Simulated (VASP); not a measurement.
# Ta18N18F (a cell with a defect) in VASP: notebook

The runs below take Ta18N18F (a cell with a defect) through single point, with PBEsol.

Program: VASP 6.6.1. These are calculated values, not measurements. Logs are shortened: lines on timing, memory, paths and dates and some standing lists are left out, and cuts for length are marked.

**1. The cell of the first run**

The cell holds a defect, 37 atoms: a = 8.969 Å, b = 8.969 Å, c = 5.792 Å, α = 90.00°, β = 90.00°, γ = 120.00°.

**2. Single point, PBEsol**

File INCAR:

```
SYSTEM = Ta18N18F
PREC = Accurate ; ENCUT = 520
EDIFF = 1E-6 ; ISMEAR = 1
SIGMA = 0.1 ; LREAL = Auto
LASPH = .True. ; NELM = 80
ALGO = Normal ; ISIF = 2
LWAVE = .False. ; LCHARG = .True.
GGA = PS ; LELF = .True.
LVHAR = .True. ; NBANDS = 172
```

File KPOINTS:

```
regular mesh
0
Gamma
  2 2 3
  0 0 0
```

File POSCAR:

```
Ta18N18F
1.0
    7.7675072900      4.4845723700      0.0000000000
   -7.7675072400      4.4845724600      0.0000000000
    0.0000000000      0.0000000000      5.7917586500
Ta N F
18 18 1
Direct
   -0.0132756035     -0.0061115292     -0.0159167544
    0.3322764069      0.6666605196     -0.0006889099
    0.6691602089      0.3351130190     -0.0004459785
    0.0008603837      0.6685068808      0.2501414661
    0.3450650427      0.3488992223      0.2501285167
    0.6677172293     -0.0000448733      0.2501364590
    0.0008619528      0.3333848485      0.2501435380
    0.3450722192     -0.0027992278      0.2501437107
    0.6677171460      0.6687835156      0.2501407755
   -0.0132734373     -0.0061342101      0.5162549375
    0.3322981820      0.6666601512      0.5009103755
    0.6691416500      0.3350702566      0.5007045658
    0.0000849439      0.6660487905      0.7501433092
    0.3339516814      0.3335788484      0.7501407193
    0.6658160724      0.0001698352      0.7501455538
    0.0000720072      0.3350700857      0.7501457265
    0.3339612043      0.0014110176      0.7501505609
    0.6658119533      0.6666660283      0.7501417553
    0.1288718335      0.8668378024     -0.0055668756
    0.4654186938      0.5374925273     -0.0019099553
    0.7985031177      0.2017456489     -0.0000181292
    0.0700926350      0.5355682235      0.0013246408
    0.4090223078      0.2050293239      0.0024629825
    0.7296612213      0.8653432366     -0.0003289156
    0.1288730987      0.2630857842     -0.0055615232
    0.4654296846      0.9289708068     -0.0018933800
    0.7985164589      0.5978148809     -0.0000117408
    0.1288782755      0.8668179812      0.5058596494
    0.4654313012      0.5374817038      0.5021600822
    0.7985120206      0.2017298334      0.5003110756
    0.0700985916      0.5355618209      0.4989044217
    0.4090048573      0.2050168943      0.4978587980
    0.7296578352      0.8653354734      0.5006242793
    0.1288609989      0.2630695647      0.5058845123
    0.4654361684      0.9289770332      0.5021697512
    0.7985081342      0.5977868588      0.5003279962
    0.1635036821      0.0822700286      0.2501575234
```

Potentials or basis: VASP PAW PBE potentials, release 64 (Ta_pv, N, F).

Command:

```
$ cat potpaw_PBE.64/Ta_pv/POTCAR potpaw_PBE.64/N/POTCAR potpaw_PBE.64/F/POTCAR > POTCAR
$ mpirun -np 1 vasp_std > vasp.out
```

OUTCAR:

```text
SYSTEM = Ta18N18F
   PREC = Accurate
   ENCUT = 520
   EDIFF = 1E-6
   ISMEAR = 1
   LREAL = Auto
   LASPH = .True.
   NELM = 80
   ISIF = 2
   GGA = PS

 ion  position               nearest neighbor table
   1  0.987  0.994  0.984-  24 2.00  37 2.06  25 2.09  19 2.09  10 2.71  10 3.08  15 3.21  18 3.21
                             6 3.27   9 3.27  16 3.29  13 3.29   7 3.36   4 3.36  14 3.37  17 3.37
   2  0.332  0.667  0.999-  22 2.04  20 2.04  26 2.04  11 2.89  11 2.91   8 3.25   5 3.25  13 3.31
                            16 3.31   4 3.32   7 3.32  15 3.32  18 3.32  17 3.32  14 3.32   6 3.33
   3  0.669  0.335  1.000-  23 2.02  27 2.04  21 2.04  12 2.89  12 2.90  13 3.30  16 3.30   5 3.31
                             8 3.31   4 3.32   7 3.32  18 3.32  15 3.32  14 3.33  17 3.33   9 3.33
   4  0.001  0.669  0.250-  31 2.15  22 2.15  28 2.15  19 2.15  27 2.16  36 2.16  13 2.90  13 2.90
                             9 2.99   7 3.01   8 3.02   2 3.32  11 3.32   3 3.32  12 3.32  10 3.36
   5  0.345  0.349  0.250-  29 2.08  20 2.08  37 2.12  23 2.19  32 2.19  25 2.25  34 2.25   9 2.88
                            14 2.90  14 2.90   7 3.02   8 3.15  11 3.25   2 3.25   3 3.31  12 3.31
   6  0.668  1.000  0.250-  24 2.13  33 2.13  21 2.15  30 2.15  35 2.16  26 2.16   8 2.88  15 2.90
                            15 2.90   9 2.97   7 2.99   1 3.27  10 3.27  12 3.33  11 3.33   3 3.33
   7  0.001  0.333  0.250-  31 2.15  22 2.15  25 2.15  34 2.15  30 2.16  21 2.16  16 2.90  16 2.90
                             6 2.99   4 3.01   5 3.02  11 3.32   2 3.32  12 3.32   3 3.32   1 3.36
   8  0.345  0.997  0.250-  35 2.08  26 2.08  37 2.12  23 2.19  32 2.19  19 2.25  28 2.25   6 2.88
                            17 2.90  17 2.90   4 3.02   5 3.15  11 3.25   2 3.25  12 3.31   3 3.31
   9  0.668  0.669  0.250-  24 2.13  33 2.13  27 2.15  36 2.15  29 2.16  20 2.16   5 2.88  18 2.90
[... 22 lines left out ...]
  22  0.070  0.536  0.001-   2 2.04  13 2.15  16 2.15   4 2.15   7 2.15
  23  0.409  0.205  0.002-   3 2.02  17 2.17  14 2.17   5 2.19   8 2.19
  24  0.730  0.865  1.000-   1 2.00   6 2.13   9 2.13  15 2.14  18 2.14
[... 10 lines left out ...]
  35  0.465  0.929  0.502-  11 2.04   8 2.08  15 2.13  17 2.15   6 2.16
  36  0.799  0.598  0.500-  12 2.04  18 2.15   9 2.15  13 2.15   4 2.16
  37  0.164  0.082  0.250-   1 2.06  10 2.06   5 2.12   8 2.12

  LATTYP: Found a hexagonal cell.
 ALAT       =     8.9691448222
 C/A-ratio  =     0.6457425724

  Lattice vectors:

 A1 = (   7.7675072900,   4.4845723700,   0.0000000000)
 A2 = (  -7.7675072400,   4.4845724600,   0.0000000000)
 A3 = (   0.0000000000,   0.0000000000,   5.7917586500)

Analysis of symmetry for initial positions (statically):
=====================================================================
 Subroutine PRICEL returns:
 Original cell was already a primitive cell.

 Routine SETGRP: Setting up the symmetry group for a
 hexagonal supercell.

 Subroutine GETGRP returns: Found  1 space group operations
 (whereof  1 operations were pure point group operations)
 out of a pool of 24 trial point group operations.

The static configuration has the point symmetry C_1 .

Analysis of symmetry for dynamics (positions and initial velocities):
=====================================================================
 Subroutine PRICEL returns:
 Original cell was already a primitive cell.

 Routine SETGRP: Setting up the symmetry group for a
 hexagonal supercell.

 Subroutine GETGRP returns: Found  1 space group operations
 (whereof  1 operations were pure point group operations)
 out of a pool of 24 trial point group operations.

The dynamic configuration has the point symmetry C_1 .

 Subroutine INISYM returns: Found  1 space group operations
 (whereof  1 operations are pure point group operations),
 and found     1 'primitive' translations

----------------------------------------------------------------------------------------

                                     Primitive cell

  volume of cell :     403.4996

  direct lattice vectors                    reciprocal lattice vectors
     7.767507290  4.484572370  0.000000000     0.064370716  0.111493349  0.000000000
    -7.767507240  4.484572460  0.000000000    -0.064370715  0.111493350  0.000000000
     0.000000000  0.000000000  5.791758650     0.000000000  0.000000000  0.172659128

  length of vectors
     8.969144822  8.969144824  5.791758650     0.128741431  0.128741431  0.172659128

  position of ions in fractional coordinates (direct lattice)
     0.986724397  0.993888471  0.984083246
     0.332276407  0.666660520  0.999311090
     0.669160209  0.335113019  0.999554022
     0.000860384  0.668506881  0.250141466
[... 84 lines left out ...]
  Cartesian coordinates                     Fractional coordinates (reciprocal lattice)
     0.032185358  0.055746675  0.000000000     0.500000000  0.000000000  0.000000000
    -0.032185357  0.055746675  0.000000000     0.000000000  0.500000000  0.000000000
     0.000000000  0.000000000  0.057553043     0.000000000  0.000000000  0.333333333

  Length of vectors
     0.064370715  0.064370715  0.057553043

  Shift w.r.t. Gamma in fractional coordinates (k-lattice)
     0.000000000  0.000000000  0.000000000

 Subroutine IBZKPT returns following result:
 ===========================================

 Found      8 irreducible k-points:

 Following reciprocal coordinates:
            Coordinates               Weight
  0.000000  0.000000  0.000000      1.000000
  0.500000 -0.000000  0.000000      1.000000
  0.000000  0.500000  0.000000      1.000000
  0.500000  0.500000  0.000000      1.000000
  0.000000  0.000000  0.333333      2.000000
  0.500000 -0.000000  0.333333      2.000000
  0.000000  0.500000  0.333333      2.000000
  0.500000  0.500000  0.333333      2.000000
   k-points           NKPTS =      8   k-points in BZ     NKDIM =      8   number of bands    NBANDS=    172
   number of dos      NEDOS =    301   number of ions     NIONS =     37
   total plane-waves  NPLWV = 235200
   dimension x,y,z NGX =    70 NGY =   70 NGZ =   48
   dimension x,y,z NGXF=   140 NGYF=  140 NGZF=   96
   ions per type =              18  18   1
   NGX,Y,Z   is equivalent  to a cutoff of  12.97, 12.97, 13.78 a.u.
   NGXF,Y,Z  is equivalent  to a cutoff of  25.95, 25.95, 27.56 a.u.
 SYSTEM =  Ta18N18F
   PREC   = accura    normal or accurate (medium, high low for compatibility)
   ISTART =      0    job   : 0-new  1-cont  2-samecut
   ICHARG =      2    charge: 1-file 2-atom 10-const
   ISPIN  =      1    spin polarized calculation?
   LNONCOLLINEAR =      F non collinear calculations
   LSORBIT =      F    spin-orbit coupling
   LASPH  =      T    aspherical Exc in radial PAW
   ENCUT  =  520.0 eV  38.22 Ry    6.18 a.u.  16.68 16.68 10.77*2*pi/ulx,y,z
   NELM   =     80;   NELMIN=  2; NELMDL= -5     # of ELM steps
   EDIFF  = 0.1E-05   stopping-criterion for ELM
   LREAL  =      T    real-space projection
   EDIFFG = 0.1E-04   stopping-criterion for IOM
   NSW    =      0    number of steps for IOM
   IBRION =     -1    ionic relax: 0-MD 1-quasi-New 2-CG
   NFREE  =      0    steps in history (QN), initial steepest desc. (CG)
   ISIF   =      2    stress and relaxation
   ISYM   =      2    0-nonsym 1-usesym 2-fastsym
   POTIM  = 0.5000    time-step for ionic-motion
   TEBEG  =    0.0;   TEEND  =   0.0 temperature during run
   PSTRESS=    0.0 pullay stress
   NELECT =     295.0000    total number of electrons
   NUPDOWN=      -1.0000    fix difference up-down
   EMIN   =  10.00;   EMAX   =-10.00  energy-range for DOS
   EFERMI =   0.00;   METHOD = LEGACY
   ISMEAR =     1;   SIGMA  =   0.10  broadening in eV -4-tet -1-fermi 0-gaus
   EFERMI_NEDOS =   21; number of points for ismear=-14 and -15
   IALGO  =     38    algorithm
   IMIX   =      4    mixing-type and parameters
     AMIX     =   0.40;   BMIX     =  1.00
     AMIX_MAG =   1.60;   BMIX_MAG =  1.00
  volume/ion in A,a.u.               =      10.91        73.59
  Fermi-wavevector in a.u.,A,eV,Ry     =   1.474804  2.786976 29.593328  2.175048
  Thomas-Fermi vector in A             =   2.589531
   LORBIT       =      0    0 simple, 1 ext, 2 COOP (PROOUT), +10 PAW based schemes
   GGA     = PS    functional components
   LHFCALC =     F    Hartree Fock is set to
   AEXX    =    0.0000 exact exchange contribution
   IVDW    =     0    specifies the selected vdW correction
   LEPSILON=     F    determine dielectric tensor
   LRPA    =     F    only Hartree local field effects (RPA)
 non-spin polarized calculation
 Methfessel and Paxton  Order N= 1 SIGMA  =   0.10
  energy-cutoff  :      520.00
  volume of cell :      403.50
 maximum number of plane-waves:     10872
 NGX is ok and might be reduce to    70
   NGX = 33   NGY = 33   NGZ = 21

 number of electron     294.9999994 magnetization

 Free energy of the ion-electron system (eV)
  ---------------------------------------------------
  ext. energy  EPLUGINS =         0.00000000
  ---------------------------------------------------
  free energy    TOTEN  =      -431.30246984 eV

  energy without entropy =     -431.29110156  energy(sigma->0) =     -431.29868041

 E-fermi :   8.5880     XC(G=0): -13.3125

 val. band max:        8.5729766240   @ k =   0.5000   0.5000   0.0000
 cond. band min:       8.5972709346   @ k =   0.5000   0.5000   0.3333
 fundamental gap:      0.0242943106
 Fermi energy:         8.5879955137

 k-point     1 :       0.0000    0.0000    0.0000
  band No.  band energies     occupation
      1     -28.1446      2.00000
      2     -28.1216      2.00000
      3     -28.0720      2.00000
      4     -28.0121      2.00000
      5     -27.9550      2.00000
      6     -27.9323      2.00000
[... 1285 lines left out ...]
    158       9.8056     -0.00000
    159       9.8592     -0.00000
 [bands above 159 left out]

------------------------ aborting loop because EDIFF is reached ----------------------------------------

  FORCE on cell =-STRESS in cart. coord.  units (eV):
  Direction    XX          YY          ZZ          XY          YZ          ZX
  --------------------------------------------------------------------------------------
  -------------------------------------------------------------------------------------
  Total       15.6901874     17.8655244     14.0728007      1.8881185      0.0020449      0.0000441
  in kB       62.3010767     70.9386940     55.8789142      7.4971582      0.0081195      0.0001751
  external PRESSURE =      63.0395616 kB  Pullay stress =       0.0000000 kB

 VOLUME and BASIS-vectors are now :
 -----------------------------------------------------------------------------
  energy-cutoff  :      520.00
  volume of cell :      403.50
      direct lattice vectors                 reciprocal lattice vectors
     7.767507290  4.484572370  0.000000000     0.064370716  0.111493349  0.000000000
    -7.767507240  4.484572460  0.000000000    -0.064370715  0.111493350  0.000000000
     0.000000000  0.000000000  5.791758650     0.000000000  0.000000000  0.172659128

 POSITION                                       TOTAL-FORCE (eV/Angst)
 -----------------------------------------------------------------------------------
     -0.05565      8.88220      5.69957        -0.002583     -0.009560     -0.065401
     -2.59733      4.47980      5.78777         0.001720      0.002938      0.002800
      2.59471      4.50374      5.78918         0.004924      0.001383      0.002893
     -5.18595      3.00183      1.44876        -0.002077      0.003202      0.000752
     -0.02978      3.11213      1.44868        -0.009311      0.016821      0.002098
     -2.58066      7.47880      1.44873         0.002108      0.000813      0.001251
[... 29 lines left out ...]
      1.55910      6.26179      2.89778        -0.002377      0.003416     -0.002310
      0.63098      1.10219      1.44885         0.008783      0.014773      0.000870
 -----------------------------------------------------------------------------------
    total drift:                               -0.000785      0.005133     -0.001036

  FREE ENERGIE OF THE ION-ELECTRON SYSTEM (eV)
  ---------------------------------------------------
  free  energy   TOTEN  =      -431.3024698351 eV

  energy  without entropy=     -431.2911015643  energy(sigma->0) =     -431.29868041
```

It took 49 min on 1 thread of Intel Xeon Platinum 8259CL at 2.50GHz (Skylake/Cascade Lake), shared host; peak memory 0.74 GiB.

Results:

| Item | Value |
| --- | --- |
| Free energy | -431.3025 eV |
| Pressure | 6.3 GPa |
| Largest force | 0.066 eV/Å |
| Band gap on the k mesh | zero (an odd number of electrons rules out a gap without spin polarisation) |

Forces on the atoms (eV/Å):
```
Ta  -0.003 -0.010 -0.065
Ta   0.002  0.003  0.003
Ta   0.005  0.001  0.003
Ta  -0.002  0.003  0.001
Ta  -0.009  0.017  0.002
Ta   0.002  0.001  0.001
Ta   0.003  0.000 -0.001
Ta   0.019  0.000  0.000
Ta  -0.001  0.002  0.000
Ta  -0.005 -0.008  0.061
Ta  -0.002  0.001  0.000
Ta   0.001  0.007  0.001
Ta   0.007 -0.012 -0.001
Ta   0.005  0.000  0.000
Ta   0.000  0.001 -0.001
Ta  -0.012  0.000 -0.001
Ta  -0.003  0.005 -0.001
Ta   0.000  0.001 -0.001
N   -0.001  0.009  0.005
N    0.004  0.006 -0.007
N    0.005  0.001  0.000
N   -0.004 -0.007  0.007
N   -0.010 -0.016  0.002
N   -0.010 -0.017  0.000
N    0.009  0.002  0.004
N    0.003  0.005 -0.008
N   -0.002  0.003 -0.001
N   -0.003  0.010 -0.005
N    0.002  0.005  0.009
N    0.003  0.000 -0.001
N   -0.004 -0.006 -0.002
N   -0.009 -0.015 -0.006
N   -0.010 -0.016  0.000
N    0.010  0.003 -0.007
N    0.004  0.004  0.009
N   -0.002  0.003 -0.002
F    0.009  0.015  0.001
```

Stress tensor (GPa, compression positive):
```
6.23 0.75 0.00
0.75 7.09 0.00
0.00 0.00 5.59
```

Levels at points of the mesh, in eV from the Fermi level:
```tsv
k point	band 144	band 145	band 146	band 147	band 148	band 149	band 150	band 151
(0.00, 0.00, 0.00)	-1.87	-1.63	-1.27	-1.08	-0.08	0.36	0.68	1.12
(0.50, 0.00, 0.00)	-1.63	-1.53	-1.25	-0.30	0.37	0.42	0.63	0.92
(0.00, 0.50, 0.00)	-1.69	-1.32	-0.77	-0.50	-0.02	0.63	0.81	0.88
(0.50, 0.50, 0.00)	-1.69	-1.32	-0.77	-0.50	-0.01	0.63	0.81	0.88
```

Caveat: the k points lie up to 0.40 Å⁻¹ apart, too coarse for converged energies and pressures of a metal; the PAW data sets were made with another functional, which shifts forces and pressure a little; spin-orbit coupling is left out, which moves the levels of the heavy elements; an odd number of electrons without spin polarisation forces a metal; a magnetic or distorted state may lie lower.

[end of part 1 of 2]

The gap in the log of VASP goes by the Fermi energy; the results here count the filled bands.